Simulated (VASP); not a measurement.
ScSi: equation of state with PBE

The system is ScSi.

```xyz
4
Lattice="1.9970 -4.9535 0.0000 1.9970 4.9535 0.0000 0.0000 0.0000 3.6674" Properties=species:S:1:pos:R:3 pbc="T T T"
Sc    1.9970   -3.5744    0.9169
Sc    1.9970    3.5744    2.7506
Si    1.9970   -0.7981    0.9169
Si    1.9970    0.7981    2.7506
```

The cell is a database's computed one.

- Program: VASP 6.6.1
- Task: equation of state
- Functional: PBE
- Potentials or basis: VASP PAW PBE potentials, release 64 (Sc_sv, Si)
- Cutoff: 520 eV
- k mesh: 7 × 7 × 7
- Occupations: fermi-dirac, width 0.05 eV
- Spin: no spin polarisation

The equilibrium volume is 18.19 Å³/atom, the bulk modulus at fixed shape and positions is 102 GPa and the pressure derivative of the bulk modulus is 4.1.

Energy against volume, from the lowest point:
| volume (Å³/atom) | energy (meV/atom) |
| --- | --- |
| 17.051 | 25.48 |
| 17.413 | 11.41 |
| 17.776 | 3.11 |
| 18.139 | 0.00 |
| 18.502 | 1.59 |
| 18.865 | 7.41 |
| 19.227 | 17.07 |

All runs of the series together: 12 min on 1 thread of Intel(R) Xeon(R) Platinum 8488C (Sapphire Rapids), on a shared host.

Caveat: the cell was scaled at fixed shape and fractional positions, which overstates the stiffness of a crystal with free parameters, most of all of layers and chains.
